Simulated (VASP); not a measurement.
## WS2 (Tungstenite): the relaxed cell at several levels

Aim: relax WS2 (Tungstenite) at several levels and hold each cell against experiment. The levels: LDA, PBEsol, PBE, r2SCAN, PBE + D3(BJ), r2SCAN + rVV10, PBEsol + D3(BJ) and AM05. The start is a cell from a database of measured crystal structures.

Calculated with VASP 6.6.1; LDA; plane waves and PAW (W, S), in the first sound run; inputs show where later runs differ.

**Measured values to reproduce.**

For WS2, 2H (bulk), “Extraordinary room-temperature photoluminescence in WS2 monolayers” (2012, arxiv:1208.1325) quotes earlier work: lattice constant a 3.1532 Å [literature value]; lattice constant c 12.323 Å [literature value].

Report form: the programs' logs are mostly left out.

## (1) The structure

Before any relaxation, the start is as follows. It takes space group P6_3/mmc (No. 194, hexagonal). The conventional cell has a = 3.153 Å, b = 3.153 Å, c = 12.323 Å, α = 90.00°, β = 90.00°, γ = 120.00°. Nearest to W lie 6 S at 2.40 Å. Nearest to S lie 3 W at 2.40 Å. Farther neighbours and most contacts between anions are not listed.

Coordinates:

```cif
data_structure
_symmetry_space_group_name_H-M 'P 1'
_symmetry_Int_Tables_number 1
_cell_length_a 3.1532
_cell_length_b 3.1532
_cell_length_c 12.3230
_cell_angle_alpha 90.000
_cell_angle_beta 90.000
_cell_angle_gamma 120.000
_cell_volume 106.11
loop_
_atom_site_label
_atom_site_type_symbol
_atom_site_fract_x
_atom_site_fract_y
_atom_site_fract_z
_atom_site_occupancy
W1 W 0.33333 0.66667 0.25000 1
W2 W 0.66667 0.33333 0.75000 1
S3 S 0.33333 0.66667 0.62250 1
S4 S 0.66667 0.33333 0.12250 1
S5 S 0.33333 0.66667 0.87750 1
S6 S 0.66667 0.33333 0.37750 1
```

## (2) Relaxation with LDA

The start need not lie at this functional's minimum. ISIF = 3 frees volume, shape and positions, and EDIFFG sets the threshold on forces and stress at which the search stops. LDA, the lowest rung, knows the local density alone.

INCAR

```
SYSTEM = WS2
PREC = Accurate
ENCUT = 520
EDIFF = 1E-06
NELM = 100
ISMEAR = -1
SIGMA = 0.05
LREAL = .FALSE.
ALGO = Normal
GGA = CA
NBANDS = 24
LASPH = .TRUE.
LORBIT = 11
LWAVE = .FALSE.
LCHARG = .FALSE.
KPAR = 4
IBRION = 2
NSW = 60
ISIF = 3
EDIFFG = -0.01
```

POSCAR

```
WS2
1.0
    3.1532000000      0.0000000000      0.0000000000
   -1.5766000000      2.7307513032      0.0000000000
    0.0000000000      0.0000000000     12.3230000000
W S
2 4
Direct
    0.3333333333      0.6666666667      0.2500000000
    0.6666666667      0.3333333333      0.7500000000
    0.3333333333      0.6666666667      0.6225000000
    0.6666666667      0.3333333333      0.1225000000
    0.3333333333      0.6666666667      0.8775000000
    0.6666666667      0.3333333333      0.3775000000
```

KPOINTS

```
Automatic mesh
0
Gamma
10 10 3
0 0 0
```

Potentials, in the order of the species: W and S (PBE family, release 64).

Started as:

```
$ mpirun -np 4 vasp_std
```

Wall time 4.4 min (4 MPI ranks of AMD EPYC 7R43, shared host); peak memory 0.8 GiB; 17 min of CPU time.

The gap is read on the k-mesh alone, so it is an upper bound where the band edges lie off the mesh. The bonds form layers, held to each other by dispersion, which LDA lacks; its overbinding stands in for it by accident. The PAW data sets were made with PBE, though LDA sets exist; this is a small mismatch. The data set W keeps the semicore shell frozen, which is cheaper and a little less accurate. The run keeps the 24 symmetry operations of its start, so it cannot find a distortion of lower symmetry.

Relaxation path:

| step | energy less that of the first step (eV) | largest force (eV/Å) | pressure (GPa) | volume (Å³) |
| --- | --- | --- | --- | --- |
| 1 | 0.0000 | 0.2616 | -3.23 | 106.11 |
| 2 | 0.0933 | 1.0378 | 8.33 | 100.73 |
| 3 | -0.0186 | 0.0900 | -0.18 | 104.51 |
| 4 | -0.0186 | 0.0978 | -0.11 | 104.48 |
| 5 | -0.0201 | 0.0269 | -0.02 | 104.15 |
| 6 | -0.0201 | 0.0281 | -0.01 | 104.16 |
| 7 | -0.0204 | 0.0164 | -0.09 | 104.11 |
| 8 | -0.0208 | 0.0181 | -0.33 | 103.97 |
| 9 | -0.0205 | 0.0866 | -0.80 | 103.69 |
| 10 | -0.0209 | 0.0369 | -0.47 | 103.89 |
| 11 | -0.0210 | 0.0351 | -0.45 | 103.86 |
| 12 | -0.0211 | 0.0295 | -0.39 | 103.78 |
| 13 | -0.0214 | 0.0186 | -0.28 | 103.62 |
| 14 | -0.0216 | 0.0045 | -0.06 | 103.29 |

| conventional cell, symmetrised | before | after | change |
| --- | --- | --- | --- |
| a (Å) | 3.153 | 3.131 | -0.7 % |
| b (Å) | 3.153 | 3.131 | -0.7 % |
| c (Å) | 12.323 | 12.167 | -1.3 % |
| volume (Å³/atom) | 17.68 | 17.21 | -2.7 % |

The atoms that moved most (Å, as changes of fractional coordinates times the final cell):

| atom | dx | dy | dz | length |
| --- | --- | --- | --- | --- |
| S3 | 0.000 | 0.000 | -0.014 | 0.014 |
| S5 | 0.000 | 0.000 | 0.014 | 0.014 |
| S6 | 0.000 | 0.000 | 0.014 | 0.014 |
| S4 | 0.000 | 0.000 | -0.014 | 0.014 |

Final coordinates:

```cif
data_structure
_symmetry_space_group_name_H-M 'P 1'
_symmetry_Int_Tables_number 1
_cell_length_a 3.1309
_cell_length_b 3.1309
_cell_length_c 12.1666
_cell_angle_alpha 90.000
_cell_angle_beta 90.000
_cell_angle_gamma 120.000
_cell_volume 103.29
loop_
_atom_site_label
_atom_site_type_symbol
_atom_site_fract_x
_atom_site_fract_y
_atom_site_fract_z
_atom_site_occupancy
W1 W 0.33333 0.66667 0.25000 1
W2 W 0.66667 0.33333 0.75000 1
S3 S 0.33333 0.66667 0.62131 1
S4 S 0.66667 0.33333 0.12131 1
S5 S 0.33333 0.66667 0.87869 1
S6 S 0.66667 0.33333 0.37869 1
```

Numbers from this step:

```yaml
electrons: 36
bands: 24
irreducible_k_points: 28
symmetry_operations: 24
free_energy_toten: -52.7651 eV
fermi_energy: 6.939 eV
pressure: -0.06209 GPa
metallic: no
valence_top_at_k: 0, 0, 0
conduction_bottom_at_k: 0.2, 0.2, 0
least_direct_gap_at_k: 0.3, 0.3, 0
scf_cycles_over_all_ionic_steps: 93
gap_on_the_k_mesh: 0.9250 eV
least_direct_gap_on_the_k_mesh: 2.209 eV
```

It ends with a largest force of 0.004 eV/Å and a pressure of -0.06 GPa. The volume lies -2.7 % from that of the database's start, which holds the thermal and zero-point expansion of its experiment. The conventional cell has a = 3.131 and c = 12.167 Å.

## (3) Relaxation with PBEsol

This step: PBEsol; plane waves and PAW (W, S) (VASP 6.6.1).

PBEsol restores the gradient expansion of exchange and is tuned for the cells of solids.

INCAR, as its differences from that of step 2:

```diff
@@ -9,3 +9,3 @@
 ALGO = Normal
-GGA = CA
+GGA = PS
 NBANDS = 24
```

POSCAR is that of step 2.

KPOINTS is that of step 2.

Started as:

```
$ mpirun -np 4 vasp_std
```

Wall time 4 min (4 MPI ranks); peak memory 0.93 GiB.

The bonds form layers, held to each other by dispersion, which PBEsol lacks, so the spacing between them is unreliable. The PAW data sets were made with PBE, which is usual practice but a small mismatch for other functionals.

The steps of the relaxation:

| step | energy less that of the first step (eV) | largest force (eV/Å) | pressure (GPa) | volume (Å³) |
| --- | --- | --- | --- | --- |
| 1 | 0.0000 | 0.1795 | -1.29 | 106.11 |
| 2 | 0.0149 | 0.3539 | 3.41 | 103.93 |
| 3 | -0.0040 | 0.0156 | 0.13 | 105.41 |
| 4 | -0.0053 | 0.0520 | 0.16 | 105.45 |
| 5 | -0.0055 | 0.0774 | 0.18 | 105.48 |
| 6 | -0.0066 | 0.0705 | 0.16 | 105.72 |
| 7 | -0.0091 | 0.0516 | 0.09 | 106.45 |
| 8 | -0.0113 | 0.0104 | 0.01 | 107.92 |
| 9 | -0.0114 | 0.0018 | 0.02 | 108.20 |

| conventional cell, symmetrised | before | after | change |
| --- | --- | --- | --- |
| a (Å) | 3.153 | 3.142 | -0.4 % |
| b (Å) | 3.153 | 3.142 | -0.4 % |
| c (Å) | 12.323 | 12.656 | +2.7 % |
| volume (Å³/atom) | 17.68 | 18.03 | +2.0 % |

The atoms that moved most (Å, as changes of fractional coordinates times the final cell):

| atom | dx | dy | dz | length |
| --- | --- | --- | --- | --- |
| S4 | 0.000 | 0.000 | 0.045 | 0.045 |
| S3 | 0.000 | 0.000 | 0.045 | 0.045 |
| S6 | 0.000 | 0.000 | -0.045 | 0.045 |
| S5 | 0.000 | 0.000 | -0.045 | 0.045 |

Final coordinates:

```xyz
6
Lattice="3.1421 0.0000 0.0000 -1.5710 2.7211 0.0000 0.0000 0.0000 12.6558" Properties=species:S:1:pos:R:3 pbc="T T T"
W     0.0000    1.8141    3.1639
W     1.5710    0.9070    9.4918
S     0.0000    1.8141    7.9237
S     1.5710    0.9070    1.5958
S     0.0000    1.8141   11.0600
S     1.5710    0.9070    4.7321
```

Numbers from this step:

```yaml
free_energy_toten: -50.6694 eV
fermi_energy: 6.494 eV
pressure: 0.01549 GPa
scf_cycles_over_all_ionic_steps: 74
gap_on_the_k_mesh: 1.184 eV
least_direct_gap_on_the_k_mesh: 2.206 eV
```

It ends at 18.03 Å³/atom, +2.0 % from the start, with 0.02 GPa left. The conventional cell has a = 3.142 and c = 12.656 Å.

## (4) Relaxation with PBE

This step: PBE; plane waves and PAW (W, S) (VASP 6.6.1).

PBE, the usual starting point, adds the gradient of the density.

INCAR, as its differences from that of step 3:

```diff
@@ -9,3 +9,3 @@
 ALGO = Normal
-GGA = PS
+GGA = PE
 NBANDS = 24
```

POSCAR is that of step 3.

KPOINTS is that of step 3.

Started as:

```
$ mpirun -np 4 vasp_std
```

Elapsed: 5.6 min, on 4 MPI ranks; peak memory 0.93 GiB.

The bonds form layers, held to each other by dispersion, which PBE lacks, so the spacing between them is unreliable. After so large a change of volume the plane waves of the start cell no longer fit, so the final stress carries a basis-set error.

Relaxation path:

| step | energy less that of the first step (eV) | largest force (eV/Å) | pressure (GPa) | volume (Å³) |
| --- | --- | --- | --- | --- |
| 1 | 0.0000 | 0.0575 | 3.69 | 106.11 |
| 2 | 0.0568 | 0.9709 | -5.71 | 112.48 |
| 3 | -0.0246 | 0.3273 | 0.09 | 108.31 |
| 4 | -0.0383 | 0.1876 | 0.04 | 109.27 |
| 5 | -0.0428 | 0.0318 | 0.01 | 110.33 |
| 6 | -0.0526 | 0.0264 | -0.03 | 110.95 |
| 7 | -0.0760 | 0.0057 | -0.04 | 112.81 |
| 8 | -0.1031 | 0.0542 | 0.24 | 116.51 |
| 9 | -0.1107 | 0.2944 | 1.73 | 123.83 |
| 10 | -0.1198 | 0.0652 | -0.41 | 126.58 |
| 11 | -0.1203 | 0.0032 | -0.02 | 126.05 |

| cell as run | before | after | change |
| --- | --- | --- | --- |
| a (Å) | 3.153 | 3.183 | +0.9 % |
| b (Å) | 3.153 | 3.183 | +0.9 % |
| c (Å) | 12.323 | 14.368 | +16.6 % |
| volume (Å³/atom) | 17.68 | 21.01 | +18.8 % |

The atoms that moved most (Å, as changes of fractional coordinates times the final cell):

| atom | dx | dy | dz | length |
| --- | --- | --- | --- | --- |
| S4 | 0.000 | 0.000 | 0.263 | 0.263 |
| S3 | 0.000 | 0.000 | 0.263 | 0.263 |
| S6 | 0.000 | 0.000 | -0.263 | 0.263 |
| S5 | 0.000 | 0.000 | -0.263 | 0.263 |

Final coordinates:

```xyz
6
Lattice="3.1829 0.0000 0.0000 -1.5914 2.7564 0.0000 0.0000 0.0000 14.3677" Properties=species:S:1:pos:R:3 pbc="T T T"
W     0.0000    1.8376    3.5919
W     1.5914    0.9188   10.7758
S     0.0000    1.8376    9.2065
S     1.5914    0.9188    2.0226
S     0.0000    1.8376   12.3450
S     1.5914    0.9188    5.1612
```

It ends at 21.01 Å³/atom, +18.8 % from the start, with -0.02 GPa left. The conventional cell has a = 3.183 and c = 14.368 Å. That is far more than a functional's usual error.

## (5) Relaxation with r2SCAN

This step: r2SCAN; plane waves and PAW (W, S) (VASP 6.6.1).

r2SCAN adds the kinetic-energy density, costs more than a GGA and is run with LASPH.

INCAR, as its differences from that of step 4:

```diff
@@ -9,5 +9,5 @@
 ALGO = Normal
-GGA = PE
+METAGGA = R2SCAN
+LASPH = .TRUE.
 NBANDS = 24
-LASPH = .TRUE.
 LORBIT = 11
```

POSCAR is that of step 4.

KPOINTS is that of step 4.

Started as:

```
$ mpirun -np 4 vasp_std
```

It took 22 min on 4 MPI ranks; peak memory 0.99 GiB.

The bonds form layers, held to each other by dispersion, which r2SCAN holds only at short range, so the spacing between them may come out too wide.

Step by step:

| step | energy less that of the first step (eV) | largest force (eV/Å) | pressure (GPa) | volume (Å³) |
| --- | --- | --- | --- | --- |
| 1 | 0.0000 | 0.2076 | 1.61 | 106.11 |
| 2 | -0.0111 | 0.3389 | -1.64 | 108.86 |
| 3 | -0.0140 | 0.2987 | -0.65 | 107.99 |
| 4 | -0.0195 | 0.0971 | 0.89 | 108.29 |
| 5 | -0.0211 | 0.0309 | 0.41 | 108.19 |
| 6 | -0.0306 | 0.0242 | 0.27 | 108.99 |
| 7 | -0.0475 | 0.0021 | 0.05 | 111.36 |
| 8 | -0.0491 | 0.0695 | 0.18 | 116.09 |
| 9 | -0.0516 | 0.0592 | 0.14 | 114.57 |
| 10 | -0.0520 | 0.0538 | 0.14 | 113.72 |
| 11 | -0.0479 | 0.2129 | -1.16 | 114.05 |
| 12 | -0.0522 | 0.0010 | -0.12 | 113.79 |
| 13 | -0.0521 | 0.0015 | 0.22 | 113.46 |
| 14 | -0.0523 | 0.0001 | 0.02 | 113.66 |

| conventional cell, symmetrised | before | after | change |
| --- | --- | --- | --- |
| a (Å) | 3.153 | 3.176 | +0.7 % |
| b (Å) | 3.153 | 3.176 | +0.7 % |
| c (Å) | 12.323 | 13.016 | +5.6 % |
| volume (Å³/atom) | 17.68 | 18.94 | +7.1 % |

The atoms that moved most (Å, as changes of fractional coordinates times the final cell):

| atom | dx | dy | dz | length |
| --- | --- | --- | --- | --- |
| S4 | 0.000 | 0.000 | 0.101 | 0.101 |
| S6 | 0.000 | 0.000 | -0.101 | 0.101 |
| S5 | 0.000 | 0.000 | -0.101 | 0.101 |
| S3 | 0.000 | 0.000 | 0.101 | 0.101 |

Final coordinates:

```xyz
6
Lattice="3.1755 0.0000 0.0000 -1.5878 2.7501 0.0000 0.0000 0.0000 13.0155" Properties=species:S:1:pos:R:3 pbc="T T T"
W     0.0000    1.8334    3.2539
W     1.5878    0.9167    9.7617
S     0.0000    1.8334    8.2031
S     1.5878    0.9167    1.6953
S     0.0000    1.8334   11.3202
S     1.5878    0.9167    4.8124
```

It ends at 18.94 Å³/atom, +7.1 % from the start, with 0.02 GPa left. The conventional cell has a = 3.176 and c = 13.016 Å.

## (6) Relaxation with PBE + D3(BJ)

This step: PBE with D3(BJ); plane waves and PAW (W, S) (VASP 6.6.1).

A dispersion term adds the long-range attraction that semilocal functionals lack. D3 with Becke-Johnson damping keeps a finite attraction at short range.

INCAR, as its differences from that of step 5:

```diff
@@ -9,5 +9,6 @@
 ALGO = Normal
-METAGGA = R2SCAN
+GGA = PE
+IVDW = 12
+NBANDS = 24
 LASPH = .TRUE.
-NBANDS = 24
 LORBIT = 11
```

POSCAR is that of step 5.

KPOINTS is that of step 5.

Started as:

```
$ mpirun -np 4 vasp_std
```

It took 3.6 min on 4 MPI ranks; peak memory 1 GiB.

It ends at 17.33 Å³/atom, -2.0 % from the start, with 0.02 GPa left. The conventional cell has a = 3.149 and c = 12.111 Å. Against plain PBE, the dispersion term moves a by -1.1 % and c by -15.7 %.

## (7) Relaxation with r2SCAN + rVV10

This step: r2SCAN with rVV10; plane waves and PAW (W, S) (VASP 6.6.1).

LUSE_VDW switches on a nonlocal correlation term for dispersion.

INCAR, as its differences from that of step 6:

```diff
@@ -9,6 +9,9 @@
 ALGO = Normal
-GGA = PE
-IVDW = 12
+METAGGA = R2SCAN
+LUSE_VDW = .TRUE.
+IVDW_NL = 2
+BPARAM = 11.95
+CPARAM = 0.0093
+LASPH = .TRUE.
 NBANDS = 24
-LASPH = .TRUE.
 LORBIT = 11
```

POSCAR is that of step 6.

KPOINTS is that of step 6.

Started as:

```
$ mpirun -np 4 vasp_std
```

Wall time 33 min (4 MPI ranks); peak memory 1.8 GiB; 2.2 h of CPU time.

It ends at 18.08 Å³/atom, +2.2 % from the start, with -0.02 GPa left. The conventional cell has a = 3.167 and c = 12.484 Å. Against plain r2SCAN, the dispersion term moves a by -0.3 % and c by -4.1 %.

## (8) Relaxation with PBEsol + D3(BJ)

This step: PBEsol with D3(BJ); plane waves and PAW (W, S) (VASP 6.6.1).

INCAR, as its differences from that of step 7:

```diff
@@ -9,9 +9,6 @@
 ALGO = Normal
-METAGGA = R2SCAN
-LUSE_VDW = .TRUE.
-IVDW_NL = 2
-BPARAM = 11.95
-CPARAM = 0.0093
+GGA = PS
+IVDW = 12
+NBANDS = 24
 LASPH = .TRUE.
-NBANDS = 24
 LORBIT = 11
```

POSCAR is that of step 7.

KPOINTS is that of step 7.

Started as:

```
$ mpirun -np 4 vasp_std
```

Wall time 4.9 min (4 MPI ranks); peak memory 0.97 GiB; 19 min of CPU time.

It ends at 16.45 Å³/atom, -7.0 % from the start, with -0.03 GPa left. The conventional cell has a = 3.112 and c = 11.766 Å. Against plain PBEsol, the dispersion term moves a by -0.9 % and c by -7.0 %.

## (9) Relaxation with AM05

This step: AM05; plane waves and PAW (W, S) (VASP 6.6.1).

AM05 is built from the electron gas and the surface model, and does well on lattice constants.

INCAR, as its differences from that of step 8:

```diff
@@ -9,4 +9,3 @@
 ALGO = Normal
-GGA = PS
-IVDW = 12
+GGA = AM
 NBANDS = 24
```

POSCAR is that of step 8.

KPOINTS is that of step 8.

Started as:

```
$ mpirun -np 4 vasp_std
```

Elapsed: 20 min, on 4 MPI ranks; peak memory 0.97 GiB.

The run was stopped at its time limit, by a STOPCAR file.

By then 55 ionic steps had been finished.

More ranks or a longer limit would be the way on, or going on from the last geometry.

## (10) The cells as a table

This step: relaxed cells at several levels; plane waves and PAW (VASP 6.6.1).

This step runs nothing: it gathers the runs above.

Lengths are those of the conventional cell; cost is the wall time of each run, as given at its step, times its ranks, without the set-up around it. Results by level, by row:

| level | volume (Å³/atom) | change from the start (%) | a (Å) | c (Å) | cost (core minutes) |
| --- | --- | --- | --- | --- | --- |
| LDA | 17.21 | -2.7 | 3.131 | 12.17 | 17.7 |
| PBEsol | 18.03 | 2 | 3.142 | 12.66 | 15.9 |
| PBE | 21.01 | 18.8 | 3.183 | 14.37 | 22.5 |
| r2SCAN | 18.94 | 7.1 | 3.176 | 13.02 | 88 |
| PBE + D3(BJ) | 17.33 | -2 | 3.149 | 12.11 | 14.5 |
| r2SCAN + rVV10 | 18.08 | 2.2 | 3.167 | 12.48 | 132 |
| PBEsol + D3(BJ) | 16.45 | -7 | 3.112 | 11.77 | 19.5 |

## (11) Results

| Quantity | Value |
| --- | --- |
| volume, LDA | 17.21 Å³/atom |
| volume, PBEsol | 18.03 Å³/atom |
| volume, PBE | 21.01 Å³/atom |
| volume, r2SCAN | 18.94 Å³/atom |
| volume, PBE + D3(BJ) | 17.33 Å³/atom |
| volume, r2SCAN + rVV10 | 18.08 Å³/atom |
| volume, PBEsol + D3(BJ) | 16.45 Å³/atom |

**Reading.** For WS2 (Tungstenite) the levels give volumes between 16.45 Å³/atom (PBEsol + D3(BJ)) and 21.01 Å³/atom (PBE), a spread of 27.7 %, while the cost of the finished runs spans a factor of 9.1. No level comes within 1 % of experiment on every length. Thermal and zero-point expansion, often some tenths of a per cent in length, bear on this order: with the measured lengths lowered by an assumed 0.4 % the nearest is still LDA. The costs hold the number of ionic steps as well as the price of the functional. Adding D3(BJ) to PBE changes the volume by -17.5 % (a by -1.1 % and c by -15.7 %). Adding rVV10 to r2SCAN changes the volume by -4.6 % (a by -0.3 % and c by -4.1 %). Adding D3(BJ) to PBEsol changes the volume by -8.8 % (a by -0.9 % and c by -7.0 %). The bonds form layers, and the correction acts mostly on one axis: the spacing that dispersion holds. Within 0.02 Å all end in space group P6_3/mmc; the runs can't lower the symmetry of the start. Spin-orbit coupling is left out. Not obtained: AM05, because the run hit its time limit. Each is a single relaxation on the plane waves of the start cell, so larger changes of volume carry a basis-set error that was not tested here.

Comparison with the measured values:

```
              quantity  measured              LDA           PBEsol               PBE           r2SCAN     PBE + D3(BJ)   r2SCAN + rVV10  PBEsol + D3(BJ)
lattice constant a (Å)    3.1532   3.131 (-0.7 %)   3.142 (-0.4 %)    3.183 (+0.9 %)   3.176 (+0.7 %)   3.149 (-0.1 %)   3.167 (+0.4 %)   3.112 (-1.3 %)
lattice constant c (Å)    12.323  12.167 (-1.3 %)  12.656 (+2.7 %)  14.368 (+16.6 %)  13.016 (+5.6 %)  12.111 (-1.7 %)  12.484 (+1.3 %)  11.766 (-4.5 %)
```

Measured values from arxiv:1208.1325 (2012).

**Verdict.** For the lattice constant a, of the levels listed nearest comes PBE + D3(BJ) (-0.1 %, good agreement) and farthest PBEsol + D3(BJ) (-1.3 %, fair agreement). For the lattice constant c, of the levels listed nearest comes LDA (-1.3 %, fair agreement) and farthest PBE (+16.6 %, a clear miss). The grades are ours: good and fair within 0.7 and 1.5 % for the lattice constant a and 0.8 and 2 % for the lattice constant c. For lattice constants the calculation has a static lattice, without zero-point motion or thermal expansion.

[Lines on the potential files, build, host, timing and source positions are cut from VASP's logs without a mark.]

[Logs are printed without paths, hosts, clocks, repeated set-up lines and the standing remarks that a program may print on its own settings, such as how far it seeks lower states.]

[Hosts, paths, dates, database ids (printed as entryN), source tags and the programs' standing remarks are cut or masked in the printed files.]

[A measured line is paired with the nearest computed mode of its activity, which favours agreement.]

[In band tables of VASP the shares of atoms and orbitals are scaled to a sum of 1 inside the atoms' spheres.]
